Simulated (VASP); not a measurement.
# A VASP study of EuCd2Sb2 (r2SCAN + rVV10 + U): structure first, properties next, part 11 of 11

How well does r2SCAN + rVV10 + U reproduce what experiment finds for EuCd2Sb2? The cell is relaxed first, and properties follow on it. The start is a computed cell from the Materials Project.

VASP 6.6.1, plane waves and PAW; the level of theory is named at each step.

Still holding for the runs below: The cell holds one magnetic atom, so no antiferromagnetic order fits into it.

So far. Step 13 (Volume scan with r2SCAN + rVV10 + U (run 7)): The pressure falls from -1.79 to -2.52 GPa. The parabola predicted -2.51 GPa, +0.01 GPa off. Step 15 (Fit for r2SCAN + rVV10 + U): The fitted volume lies +0.27 % from the relaxed one. At a finite cutoff and mesh the minimum of the energy and the zero of the stress don't quite coincide, and the relaxation stops at a threshold. The relaxed cell has a = 4.719, c = 7.723 Å (conventional setting).

## Step 16: Field gradients at the nuclei (r2SCAN + rVV10 + U)

This step: r2SCAN with rVV10, DFT+U (Eu f 6 eV), spin-polarised from a ferromagnetic start; plane waves and PAW (Eu, Cd, Sb) (VASP 6.6.1).

Field gradients probe how far the charge around each nucleus departs from cubic symmetry; LASPH keeps the non-spherical terms inside the spheres.

Contents of INCAR:

```
SYSTEM = EuCd2Sb2
PREC = Accurate
ENCUT = 450
EDIFF = 1E-07
NELM = 150
ISMEAR = 1
SIGMA = 0.2
LREAL = .FALSE.
ALGO = Normal
METAGGA = R2SCAN
LUSE_VDW = .TRUE.
IVDW_NL = 2
BPARAM = 11.95
CPARAM = 0.0093
LASPH = .TRUE.
NBANDS = 34
ISPIN = 2
MAGMOM = 6.668 -0.009 -0.009 -0.026 -0.026
LDAU = .TRUE.
LDAUTYPE = 2
LDAUL = 3 -1 -1
LDAUU = 6 0 0
LDAUJ = 0 0 0
LDAUPRINT = 1
LMAXMIX = 6
AMIX = 0.2
BMIX = 1E-04
AMIX_MAG = 0.8
BMIX_MAG = 1E-04
LORBIT = 11
LWAVE = .FALSE.
LCHARG = .FALSE.
KPAR = 4
LEFG = .TRUE.
```

Contents of POSCAR:

```
EuCd2Sb2
1.0
    4.7192147267      0.0000000000      0.0000000000
   -2.3596073633      4.0869598392      0.0000000000
    0.0000000000      0.0000000000      7.7228826257
Eu Cd Sb
1 2 2
Direct
    0.0000000000      0.0000000000      0.0000000000
    0.6666666700      0.3333333300      0.3670511780
    0.3333333300      0.6666666700      0.6329488220
    0.6666666700      0.3333333300      0.7531574758
    0.3333333300      0.6666666700      0.2468425242
```

Contents of KPOINTS:

```
Automatic mesh
0
Gamma
6 6 3
0 0 0
```

The projector-augmented-wave data sets are Eu, Cd and Sb (PBE family, release 64).

On the command line:

```
> mpirun -np 4 vasp_std
```

The log of the run:

```text
[... set-up lines as in an earlier step ...]
 entering main loop
       N       E                     dE             d eps       ncg     rms          rms(c)
Total rVV10 correction in eV:      1.6062076    65.9557333
Total rVV10 correction in eV:      1.6062076    65.9557333
Total rVV10 correction in eV:      1.6062076    65.9557333
Total rVV10 correction in eV:      1.6062076    65.9557333
[... 5 cycles as in an earlier step ...]
Total rVV10 correction in eV:      1.6069983    65.9557328
Total rVV10 correction in eV:      1.6069983    65.9557328
Total rVV10 correction in eV:      1.6069983    65.9557328
Total rVV10 correction in eV:      1.6069983    65.9557328
[... 1 cycle as in an earlier step ...]
Total rVV10 correction in eV:      1.6141616    65.9557328
Total rVV10 correction in eV:      1.6141616    65.9557328
Total rVV10 correction in eV:      1.6141616    65.9557328
Total rVV10 correction in eV:      1.6141616    65.9557328
[... 1 cycle as in an earlier step ...]
Total rVV10 correction in eV:      1.6230503    65.9557328
Total rVV10 correction in eV:      1.6230503    65.9557328
Total rVV10 correction in eV:      1.6230503    65.9557328
Total rVV10 correction in eV:      1.6230503    65.9557328
[... 1 cycle as in an earlier step ...]
Total rVV10 correction in eV:      1.6329007    65.9557328
Total rVV10 correction in eV:      1.6329007    65.9557328
Total rVV10 correction in eV:      1.6329007    65.9557328
Total rVV10 correction in eV:      1.6329007    65.9557328
[... 1 cycle as in an earlier step ...]
Total rVV10 correction in eV:      1.6452531    65.9557328
Total rVV10 correction in eV:      1.6452531    65.9557328
Total rVV10 correction in eV:      1.6452531    65.9557328
Total rVV10 correction in eV:      1.6452531    65.9557328
[... 1 cycle as in an earlier step ...]
Total rVV10 correction in eV:      1.6456125    65.9557328
Total rVV10 correction in eV:      1.6456125    65.9557328
Total rVV10 correction in eV:      1.6456125    65.9557328
Total rVV10 correction in eV:      1.6456125    65.9557328
[... 1 cycle as in an earlier step ...]
Total rVV10 correction in eV:      1.6451577    65.9557328
Total rVV10 correction in eV:      1.6451577    65.9557328
Total rVV10 correction in eV:      1.6451577    65.9557328
Total rVV10 correction in eV:      1.6451577    65.9557328
[... 1 cycle as in an earlier step ...]
Total rVV10 correction in eV:      1.6444192    65.9557328
Total rVV10 correction in eV:      1.6444192    65.9557328
Total rVV10 correction in eV:      1.6444192    65.9557328
Total rVV10 correction in eV:      1.6444192    65.9557328
[... 1 cycle as in an earlier step ...]
Total rVV10 correction in eV:      1.6446120    65.9557328
Total rVV10 correction in eV:      1.6446120    65.9557328
Total rVV10 correction in eV:      1.6446120    65.9557328
Total rVV10 correction in eV:      1.6446120    65.9557328
[... 1 cycle as in an earlier step ...]
Total rVV10 correction in eV:      1.6442071    65.9557328
Total rVV10 correction in eV:      1.6442071    65.9557328
Total rVV10 correction in eV:      1.6442071    65.9557328
Total rVV10 correction in eV:      1.6442071    65.9557328
[... 1 cycle as in an earlier step ...]
Total rVV10 correction in eV:      1.6439535    65.9557328
Total rVV10 correction in eV:      1.6439535    65.9557328
Total rVV10 correction in eV:      1.6439535    65.9557328
Total rVV10 correction in eV:      1.6439535    65.9557328
[... 1 cycle as in an earlier step ...]
Total rVV10 correction in eV:      1.6440197    65.9557328
Total rVV10 correction in eV:      1.6440197    65.9557328
Total rVV10 correction in eV:      1.6440197    65.9557328
Total rVV10 correction in eV:      1.6440197    65.9557328
DAV:  17    -0.132194864683E+03    0.16915E-05   -0.19310E-05  3840   0.651E-02    0.713E-02
Total rVV10 correction in eV:      1.6440425    65.9557328
Total rVV10 correction in eV:      1.6440425    65.9557328
Total rVV10 correction in eV:      1.6440425    65.9557328
Total rVV10 correction in eV:      1.6440425    65.9557328
DAV:  18    -0.132194864467E+03    0.21638E-06   -0.48662E-06  3656   0.233E-02    0.181E-02
Total rVV10 correction in eV:      1.6440569    65.9557328
Total rVV10 correction in eV:      1.6440569    65.9557328
Total rVV10 correction in eV:      1.6440569    65.9557328
Total rVV10 correction in eV:      1.6440569    65.9557328
DAV:  19    -0.132194864639E+03   -0.17239E-06   -0.21409E-06  3752   0.257E-02    0.139E-02
Total rVV10 correction in eV:      1.6440614    65.9557328
Total rVV10 correction in eV:      1.6440614    65.9557328
Total rVV10 correction in eV:      1.6440614    65.9557328
Total rVV10 correction in eV:      1.6440614    65.9557328
DAV:  20    -0.132194864334E+03    0.30533E-06   -0.55794E-07  2768   0.515E-03    0.202E-02
Total rVV10 correction in eV:      1.6440488    65.9557328
Total rVV10 correction in eV:      1.6440488    65.9557328
Total rVV10 correction in eV:      1.6440488    65.9557328
Total rVV10 correction in eV:      1.6440488    65.9557328
DAV:  21    -0.132194864105E+03    0.22874E-06   -0.18187E-07  2224   0.632E-03    0.620E-03
Total rVV10 correction in eV:      1.6440457    65.9557328
Total rVV10 correction in eV:      1.6440457    65.9557328
Total rVV10 correction in eV:      1.6440457    65.9557328
Total rVV10 correction in eV:      1.6440457    65.9557328
DAV:  22    -0.132194864103E+03    0.20582E-08   -0.83882E-08  1592   0.352E-03
Total rVV10 correction in eV:      1.6440490    65.9557328
Total rVV10 correction in eV:      1.6440490    65.9557328
Total rVV10 correction in eV:      1.6440490    65.9557328
Total rVV10 correction in eV:      1.6440490    65.9557328
Total rVV10 correction in eV:      1.6440475    65.9557328
Total rVV10 correction in eV:      1.6440475    65.9557328
Total rVV10 correction in eV:      1.6440475    65.9557328
Total rVV10 correction in eV:      1.6440475    65.9557328
ion   1
     0.0000000     0.0000000    -0.0000000    -0.2588322    -0.0000000     0.0000000
     0.0000620     0.0000000    -0.0000000    -0.2588322    -0.0000000     0.0000000
     0.0000854     0.0000000    -0.0000000    -0.2588322    -0.0000000     0.0000000
     0.0001176     0.0000000    -0.0000000    -0.2588322    -0.0000000     0.0000000
     0.0001620     0.0000000    -0.0000000    -0.2588322    -0.0000000     0.0000000

     0.0000000     0.0000002    -0.0000000   -12.4893192    -0.0000000     0.0000001
     0.0000620     0.0000002    -0.0000000   -12.4854949    -0.0000000     0.0000001
     0.0000854     0.0000002    -0.0000000   -12.4836629    -0.0000000     0.0000001
     0.0001176     0.0000002    -0.0000000   -12.4808670    -0.0000000     0.0000001
     0.0001620     0.0000002    -0.0000000   -12.4766224    -0.0000000     0.0000001

ion   2
     0.0000000     0.0000000    -0.0000000     0.3070518    -0.0000000     0.0000000
     0.0000561     0.0000000    -0.0000000     0.3070518    -0.0000000     0.0000000
     0.0000772     0.0000000    -0.0000000     0.3070518    -0.0000000     0.0000000
     0.0001064     0.0000000    -0.0000000     0.3070518    -0.0000000     0.0000000
     0.0001465     0.0000000    -0.0000000     0.3070518    -0.0000000     0.0000000

     0.0000000     0.0000000    -0.0000000   -11.4350333    -0.0000000     0.0000000
     0.0000561     0.0000000    -0.0000000   -11.4321150    -0.0000000     0.0000000
     0.0000772     0.0000000    -0.0000000   -11.4305018    -0.0000000     0.0000000
     0.0001064     0.0000000    -0.0000000   -11.4278981    -0.0000000     0.0000000
     0.0001465     0.0000000    -0.0000000   -11.4237124    -0.0000000     0.0000000

ion   3
     0.0000000     0.0000000    -0.0000000     0.3070518    -0.0000000     0.0000000
     0.0000561     0.0000000    -0.0000000     0.3070518    -0.0000000     0.0000000
     0.0000772     0.0000000    -0.0000000     0.3070518    -0.0000000     0.0000000
     0.0001064     0.0000000    -0.0000000     0.3070518    -0.0000000     0.0000000
     0.0001465     0.0000000    -0.0000000     0.3070518    -0.0000000     0.0000000

     0.0000000     0.0000000    -0.0000000   -11.4350333    -0.0000000     0.0000000
     0.0000561     0.0000000    -0.0000000   -11.4321150    -0.0000000     0.0000000
     0.0000772     0.0000000    -0.0000000   -11.4305018    -0.0000000     0.0000000
     0.0001064     0.0000000    -0.0000000   -11.4278981    -0.0000000     0.0000000
     0.0001465     0.0000000    -0.0000000   -11.4237124    -0.0000000     0.0000000

ion   4
     0.0000000     0.0000000    -0.0000000    -0.0396864    -0.0000000     0.0000000
     0.0000576     0.0000000    -0.0000000    -0.0396864    -0.0000000     0.0000000
     0.0000793     0.0000000    -0.0000000    -0.0396864    -0.0000000     0.0000000
     0.0001092     0.0000000    -0.0000000    -0.0396864    -0.0000000     0.0000000
     0.0001504     0.0000000    -0.0000000    -0.0396864    -0.0000000     0.0000000

     0.0000000     0.0000000    -0.0000000     9.5864958    -0.0000000     0.0000000
     0.0000576     0.0000000    -0.0000000     9.5847803    -0.0000000     0.0000000
     0.0000793     0.0000000    -0.0000000     9.5838999    -0.0000000     0.0000000
     0.0001092     0.0000000    -0.0000000     9.5825192    -0.0000000     0.0000000
     0.0001504     0.0000000    -0.0000000     9.5803638    -0.0000000     0.0000000

ion   5
     0.0000000     0.0000000    -0.0000000    -0.0396864    -0.0000000     0.0000000
     0.0000576     0.0000000    -0.0000000    -0.0396864    -0.0000000     0.0000000
     0.0000793     0.0000000    -0.0000000    -0.0396864    -0.0000000     0.0000000
     0.0001092     0.0000000    -0.0000000    -0.0396864    -0.0000000     0.0000000
     0.0001504     0.0000000    -0.0000000    -0.0396864    -0.0000000     0.0000000

     0.0000000     0.0000000    -0.0000000     9.5864958    -0.0000000     0.0000000
     0.0000576     0.0000000    -0.0000000     9.5847803    -0.0000000     0.0000000
     0.0000793     0.0000000    -0.0000000     9.5838999    -0.0000000     0.0000000
     0.0001092     0.0000000    -0.0000000     9.5825192    -0.0000000     0.0000000
     0.0001504     0.0000000    -0.0000000     9.5803638    -0.0000000     0.0000000

   1 F= -.13219486E+03 E0= -.13219501E+03  d E =0.425016E-03  mag=     6.9968
```

It took 3.5 min on 4 MPI ranks of Intel Xeon 6975P-C (Granite Rapids), shared host; peak memory 2.6 GiB.

Parts of OUTCAR (step 16):

```text
   NELECT =      51.0000    total number of electrons

atom =   1  type =  1  l = 3

 onsite density matrix

spin component  1

spin component  2

 occupancies and eigenvectors

  o =  0.0001  v =  0.0000  0.0000  0.0000  0.0000  0.0000  0.0000  0.0000 -0.6568  0.0000 -0.0000  0.7540 -0.0000  0.0000 -0.0000      0.0000  0.0000  0.0000  0.0000  0.0000  0.0000  0.0000  0.0000  0.0000  0.0000  0.0000  0.0000  0.0000  0.0000
  o =  0.0004  v =  0.0000  0.0000  0.0000  0.0000  0.0000  0.0000  0.0000  0.0000 -0.0000  0.0000  0.0000 -0.0000  0.0000 -1.0000      0.0000  0.0000  0.0000  0.0000  0.0000  0.0000  0.0000  0.0000  0.0000  0.0000  0.0000  0.0000  0.0000  0.0000
  o =  0.0005  v =  0.0000  0.0000  0.0000  0.0000  0.0000  0.0000  0.0000 -0.0000  0.1184 -0.8557 -0.0000  0.4508 -0.2248 -0.0000      0.0000  0.0000  0.0000  0.0000  0.0000  0.0000  0.0000  0.0000  0.0000  0.0000  0.0000  0.0000  0.0000  0.0000
  o =  0.0005  v =  0.0000  0.0000  0.0000  0.0000  0.0000  0.0000  0.0000  0.0000  0.2248  0.4508  0.0000  0.8557  0.1184 -0.0000      0.0000  0.0000  0.0000  0.0000  0.0000  0.0000  0.0000  0.0000  0.0000  0.0000  0.0000  0.0000  0.0000  0.0000
  o =  0.0014  v =  0.0000  0.0000  0.0000  0.0000  0.0000  0.0000  0.0000  0.7540  0.0000 -0.0000  0.6568 -0.0000  0.0000  0.0000      0.0000  0.0000  0.0000  0.0000  0.0000  0.0000  0.0000  0.0000  0.0000  0.0000  0.0000  0.0000  0.0000  0.0000
  o =  0.0014  v =  0.0000  0.0000  0.0000  0.0000  0.0000  0.0000  0.0000  0.0000  0.4457  0.2255  0.0000 -0.1171 -0.8584  0.0000      0.0000  0.0000  0.0000  0.0000  0.0000  0.0000  0.0000  0.0000  0.0000  0.0000  0.0000  0.0000  0.0000  0.0000
  o =  0.0014  v =  0.0000  0.0000  0.0000  0.0000  0.0000  0.0000  0.0000  0.0000 -0.8584  0.1171  0.0000  0.2255 -0.4457 -0.0000      0.0000  0.0000  0.0000  0.0000  0.0000  0.0000  0.0000  0.0000  0.0000  0.0000  0.0000  0.0000  0.0000  0.0000
  o =  0.9773  v =  0.0000  0.3368  0.6010 -0.0000 -0.3087 -0.6558 -0.0000  0.0000  0.0000  0.0000  0.0000  0.0000  0.0000  0.0000      0.0000  0.0000  0.0000  0.0000  0.0000  0.0000  0.0000  0.0000  0.0000  0.0000  0.0000  0.0000  0.0000  0.0000
  o =  0.9773  v =  0.0000 -0.6558  0.3087 -0.0000  0.6010 -0.3368  0.0000  0.0000  0.0000  0.0000  0.0000  0.0000  0.0000  0.0000      0.0000  0.0000  0.0000  0.0000  0.0000  0.0000  0.0000  0.0000  0.0000  0.0000  0.0000  0.0000  0.0000  0.0000
  o =  0.9777  v = -0.8821 -0.0000 -0.0000 -0.4710 -0.0000 -0.0000 -0.0000  0.0000  0.0000  0.0000  0.0000  0.0000  0.0000  0.0000      0.0000  0.0000  0.0000  0.0000  0.0000  0.0000  0.0000  0.0000  0.0000  0.0000  0.0000  0.0000  0.0000  0.0000
  o =  0.9798  v =  0.0000  0.3087 -0.6558 -0.0000  0.3368 -0.6010  0.0000  0.0000  0.0000  0.0000  0.0000  0.0000  0.0000  0.0000      0.0000  0.0000  0.0000  0.0000  0.0000  0.0000  0.0000  0.0000  0.0000  0.0000  0.0000  0.0000  0.0000  0.0000
  o =  0.9798  v =  0.0000 -0.6010 -0.3368 -0.0000 -0.6558 -0.3087 -0.0000  0.0000  0.0000  0.0000  0.0000  0.0000  0.0000  0.0000      0.0000  0.0000  0.0000  0.0000  0.0000  0.0000  0.0000  0.0000  0.0000  0.0000  0.0000  0.0000  0.0000  0.0000
  o =  0.9800  v = -0.0000 -0.0000  0.0000  0.0000 -0.0000  0.0000  1.0000  0.0000  0.0000  0.0000  0.0000  0.0000  0.0000  0.0000      0.0000  0.0000  0.0000  0.0000  0.0000  0.0000  0.0000  0.0000  0.0000  0.0000  0.0000  0.0000  0.0000  0.0000
  o =  0.9803  v = -0.4710 -0.0000 -0.0000  0.8821 -0.0000 -0.0000 -0.0000  0.0000  0.0000  0.0000  0.0000  0.0000  0.0000  0.0000      0.0000  0.0000  0.0000  0.0000  0.0000  0.0000  0.0000  0.0000  0.0000  0.0000  0.0000  0.0000  0.0000  0.0000

 E-fermi :   4.1002

 spin component 1
 k-point     1 :       0.0000    0.0000    0.0000
  band No.  band energies     occupation
    ...
     25       2.3523      1.00000
     26       2.3523      1.00000
     27       3.9242      1.00781
     28       4.0036      0.86077
     29       4.0036      0.86077
     30       4.2992     -0.02459
     31       4.8938     -0.00000
     32       5.6924     -0.00000
     33       5.9741     -0.00000
     34       5.9741     -0.00000

 k-point     2 :       0.1667    0.0000    0.0000
  band No.  band energies     occupation
    ...
     25       2.2412      1.00000
     26       2.3728      1.00000
     27       2.5492      1.00000
     28       3.4051      1.00001
     29       3.4895      1.00007
     30       5.0493     -0.00000
     31       5.4314     -0.00000
     32       6.1064     -0.00000
     33       6.7311     -0.00000
     34       6.8165     -0.00000

  Total       -0.0517751     -0.0517751     -0.0362079     -0.0000000      0.0000000     -0.0000000
  in kB       -0.5569065     -0.5569065     -0.3894609     -0.0000000      0.0000000     -0.0000000
  external PRESSURE =      -0.5010913 kB  Pullay stress =       0.0000000 kB

 POSITION                                       TOTAL-FORCE (eV/Angst)
 -----------------------------------------------------------------------------------
      0.00000      0.00000      0.00000         0.000000      0.000000     -0.000000
      2.35961      1.36232      2.83469         0.000000      0.000000      0.003228
     -0.00000      2.72464      4.88819        -0.000000     -0.000000     -0.003228
      2.35961      1.36232      5.81655         0.000000      0.000000      0.006343
     -0.00000      2.72464      1.90634        -0.000000      0.000000     -0.006343
 -----------------------------------------------------------------------------------
    total drift:                                0.000000      0.000000      0.000000

  FREE ENERGIE OF THE ION-ELECTRON SYSTEM (eV)
  ---------------------------------------------------
  free  energy   TOTEN  =      -132.1948641031 eV

  energy  without entropy=     -132.1952891188  energy(sigma->0) =     -132.19500578

 Electric field gradients after diagonalization (V/A^2)
 (convention: |V_zz| > |V_xx| > |V_yy|)
----------------------------------------------------------------------
 ion       V_xx      V_yy      V_zz     asymmetry (V_yy - V_xx)/ V_zz
----------------------------------------------------------------------
   1      -7.915    -7.913    15.828       0.000
   2      -7.232    -7.227    14.459       0.000
   3      -7.232    -7.227    14.459       0.000
   4       6.152     6.152   -12.304       0.000
   5       6.152     6.152   -12.304       0.000
----------------------------------------------------------------------

[... 12 parts as in an earlier step ...]

[... 13 further parts left out ...]
```

This step gave:

| Item | Value |
| --- | --- |
| SCF cycles | 22 |
| free energy (TOTEN) | -132.1949 eV |
| energy at zero smearing | -132.1950 eV |
| Fermi energy | 4.100 eV |
| pressure | -0.05011 GPa |
| moment of the cell, from the last line of the log | 6.997 μB |
| gap on the k-mesh | 0.2019 eV |
| least direct gap on the k-mesh | 0.2956 eV |

Electric field gradients, by row:

```csv
atom,Vxx (V/Å²),Vyy (V/Å²),Vzz (V/Å²),asymmetry
Eu1,-7.915,-7.913,15.83,0
Cd2,-7.232,-7.227,14.46,0
Cd3,-7.232,-7.227,14.46,0
Sb4,6.152,6.152,-12.3,0
Sb5,6.152,6.152,-12.3,0
```

The largest gradient, 15.83 V/Å², sits on Eu1; times the quadrupole moment of a nucleus that has one, it gives the coupling that NMR and NQR see.

## Step 17: Outcome

```json
{
 "relaxed volume": "29.79 Å³/atom",
 "relaxed conventional cell a, b, c": "4.719, 4.719, 7.723 Å; angles 90.0, 90.0, 120.0°",
 "space group after relaxing, within 0.02 Å": "P-3m1 (No. 164)",
 "moment of the cell (6×6×3 mesh)": "7.00 μB",
 "largest site moment (6×6×3 mesh)": "6.67 μB on Eu1",
 "band gap": "0.200 eV, indirect (least direct gap of that run 0.272 eV)",
 "gap among the points of the DOS mesh alone, an upper bound": "0.202 eV",
 "band gap (r2SCAN + rVV10 + U + SOC)": "none; the bands touch or overlap by little",
 "bulk modulus from the fit": "48.5 GPa",
 "volume from the fit": "29.9 Å³/atom",
 "largest field gradient Vzz": "15.83 V/Å² on Eu1"
}
```

In words: With r2SCAN + rVV10 + U, EuCd2Sb2 relaxes to 29.79 Å³/atom in space group P-3m1, has an indirect gap of 0.200 eV, keeps moments of up to 6.67 μB (6×6×3 mesh) and has a bulk modulus of 48.5 GPa at fixed shape and positions, an upper bound. Band structure (r2SCAN + rVV10 + U), spin up: On this path the gap is indirect, 0.20 eV, with the valence top at Γ and the conduction bottom between Γ and A. The least direct gap is 0.27 eV. Band structure (r2SCAN + rVV10 + U), spin down: The path shows an indirect gap of 0.37 eV (valence top at Γ, conduction bottom between Γ and A). The least direct gap is 0.46 eV. Band structure (r2SCAN + rVV10 + U + SOC): Of the orbital moment by atom, the largest in size is 0.0280 μB, on Eu1. Band structure (r2SCAN + rVV10 + U + SOC): Of the bands kept, 1 crosses the Fermi level on this path (spinor bands, one electron each). Semilocal functionals usually underestimate gaps. Only the typed magnetic starts were tried, so the magnetic ground state may differ and with it the other results. Only ferromagnetic starts were used, while the crystal orders antiferromagnetically, so what depends on the order belongs to another state. No search among competing phases was made, and a listed structure need not be the one stable at ambient conditions. All values are for a static lattice at zero temperature.

Comparison with the measured values:

| quantity | measured | r2SCAN with rVV10, DFT+U |
| --- | --- | --- |
| lattice constant a (Å) | 4.703 | 4.719 (+0.3 %) |
| lattice constant c (Å) | 7.7267 | 7.723 (-0.0 %) |

Measured values from arxiv:1806.00559 (2018).

Verdict: The lattice constant a is off by +0.3 %. The lattice constant c matches within 0.05 %. The runs are ferromagnetic and the sample is antiferromagnetic, so the match is not graded. For lattice constants the calculation has a static lattice, without zero-point motion or thermal expansion (measured at up to 300 K).

[Lines on the potential files, build, host, timing and source positions are cut from VASP's logs without a mark.]

[Logs are printed without paths, hosts, clocks, repeated set-up lines and the standing remarks that a program may print on its own settings, such as how far it seeks lower states.]

[Hosts, paths, dates, database ids (printed as entryN), source tags and the programs' standing remarks are cut or masked in the printed files.]

[A measured line is paired with the nearest computed mode of its activity, which favours agreement.]

[In band tables of VASP the shares of atoms and orbitals are scaled to a sum of 1 inside the atoms' spheres.]
